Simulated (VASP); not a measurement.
## MgS (Niningerite): energy above the lowest point, PBE against volume, fitted and tested on a withheld row

System: MgS (Niningerite), 1 S and 1 Mg in the cell, space group Fm-3m. From the study “MgS (Niningerite): exact exchange and RPA correlation”.

Method: exact exchange and RPA correlation on PBE orbitals, beside r2SCAN, beside HSE06; plane waves and PAW (VASP 6.6.1). Exact exchange and correlation are taken on one coarse mesh and aren't self-consistent; the correlation energy is extrapolated in the response cutoff by the program, which at the first volume adds -362 meV an atom to the value at the highest cutoff and varies with the volume; a small fit error says nothing about that part. NBANDS follows the largest plane-wave count of any k point, which rises in steps with the volume.

Results; the value marked ? is withheld:

```csv
volume (Å³/atom),"energy above the lowest point, PBE (meV/atom)"
16.553,26.27
17.081,?
17.61,0.51
18.138,0.00
18.666,6.38
```

Choose a law, fit it, and give the withheld energy above the lowest point, PBE (volume = 17.081 Å³/atom).

**Law.** Energy against volume follows the Birch–Murnaghan form, which is a polynomial in the Eulerian strain: second order (which fixes B′ at 4), a parabola in t = (V/17.61)^(−2/3) − 1. In symbols, E = c0 + c1 t + c2 t², with energy above the lowest point, PBE in meV/atom.

**Fit.** Least squares on 4 rows gives c0 = 0.48532, c1 = 209.492 and c2 = 9556.86.

```csv
volume (Å³/atom),t,computed,fit,computed − fit
16.553,0.04213,26.27,26.274,-0.004
17.61,0,0.51,0.485,0.025
18.138,-0.019502,0.00,0.035,-0.035
18.666,-0.03808,6.38,6.366,0.014
```

The slope vanishes at t = -0.01096, so the minimum lies at V = 17.61 × (1 + t)^(−3/2) = 17.9 Å³/atom. There B = V d²E/dV² = (4/9)(1 + t)² (d²E/dt²) / V = 74.4 GPa.

**Prediction.** At volume = 17.081 Å³/atom, t = 0.020542, so the law predicts 8.821 meV/atom. The computed value is 8.85 meV/atom, 0.029 above the prediction. The row lies between fitted rows, so this is an interpolation.

Wall times in the study that this comes from, which may hold more runs than are used here (VASP, PBE, MgS, 2 atoms, k-mesh 4×4×4, cutoff 300 eV), all on 8 MPI ranks of Intel Xeon 6975P-C (Granite Rapids), shared host:

| run | bands | screening cutoff | runs | wall time |
| --- | --- | --- | --- | --- |
| SCF | – | – | 8 | 1.2 to 1.4 s each |
| empty bands | – | – | 5 | 1.4 to 1.6 s each |
| ALGO = ACFDT | 392 | 200 eV | 1 | 13 s |
| ALGO = ACFDT | 408 | 200 eV | 1 | 16 s |
| ALGO = ACFDT | 416 | 200 eV | 1 | 15 s |
| ALGO = ACFDT | 440 | 200 eV | 1 | 18 s |
| ALGO = ACFDT | 456 | 200 eV | 1 | 18 s |

Each time is that of one step. Some steps read the files of earlier runs, which need not all be listed here.

[Lines on the potential files, build, host, timing and source positions are cut from VASP's logs without a mark.]

[Logs are printed without paths, hosts, clocks, repeated set-up lines and the standing remarks that a program may print on its own settings, such as how far it seeks lower states.]

[Hosts, paths, dates, database ids (printed as entryN), source tags and the programs' standing remarks are cut or masked in the printed files.]

[Pressures printed for these runs are not shown converged in the cutoff: they can be off by several GPa and have the wrong sign.]
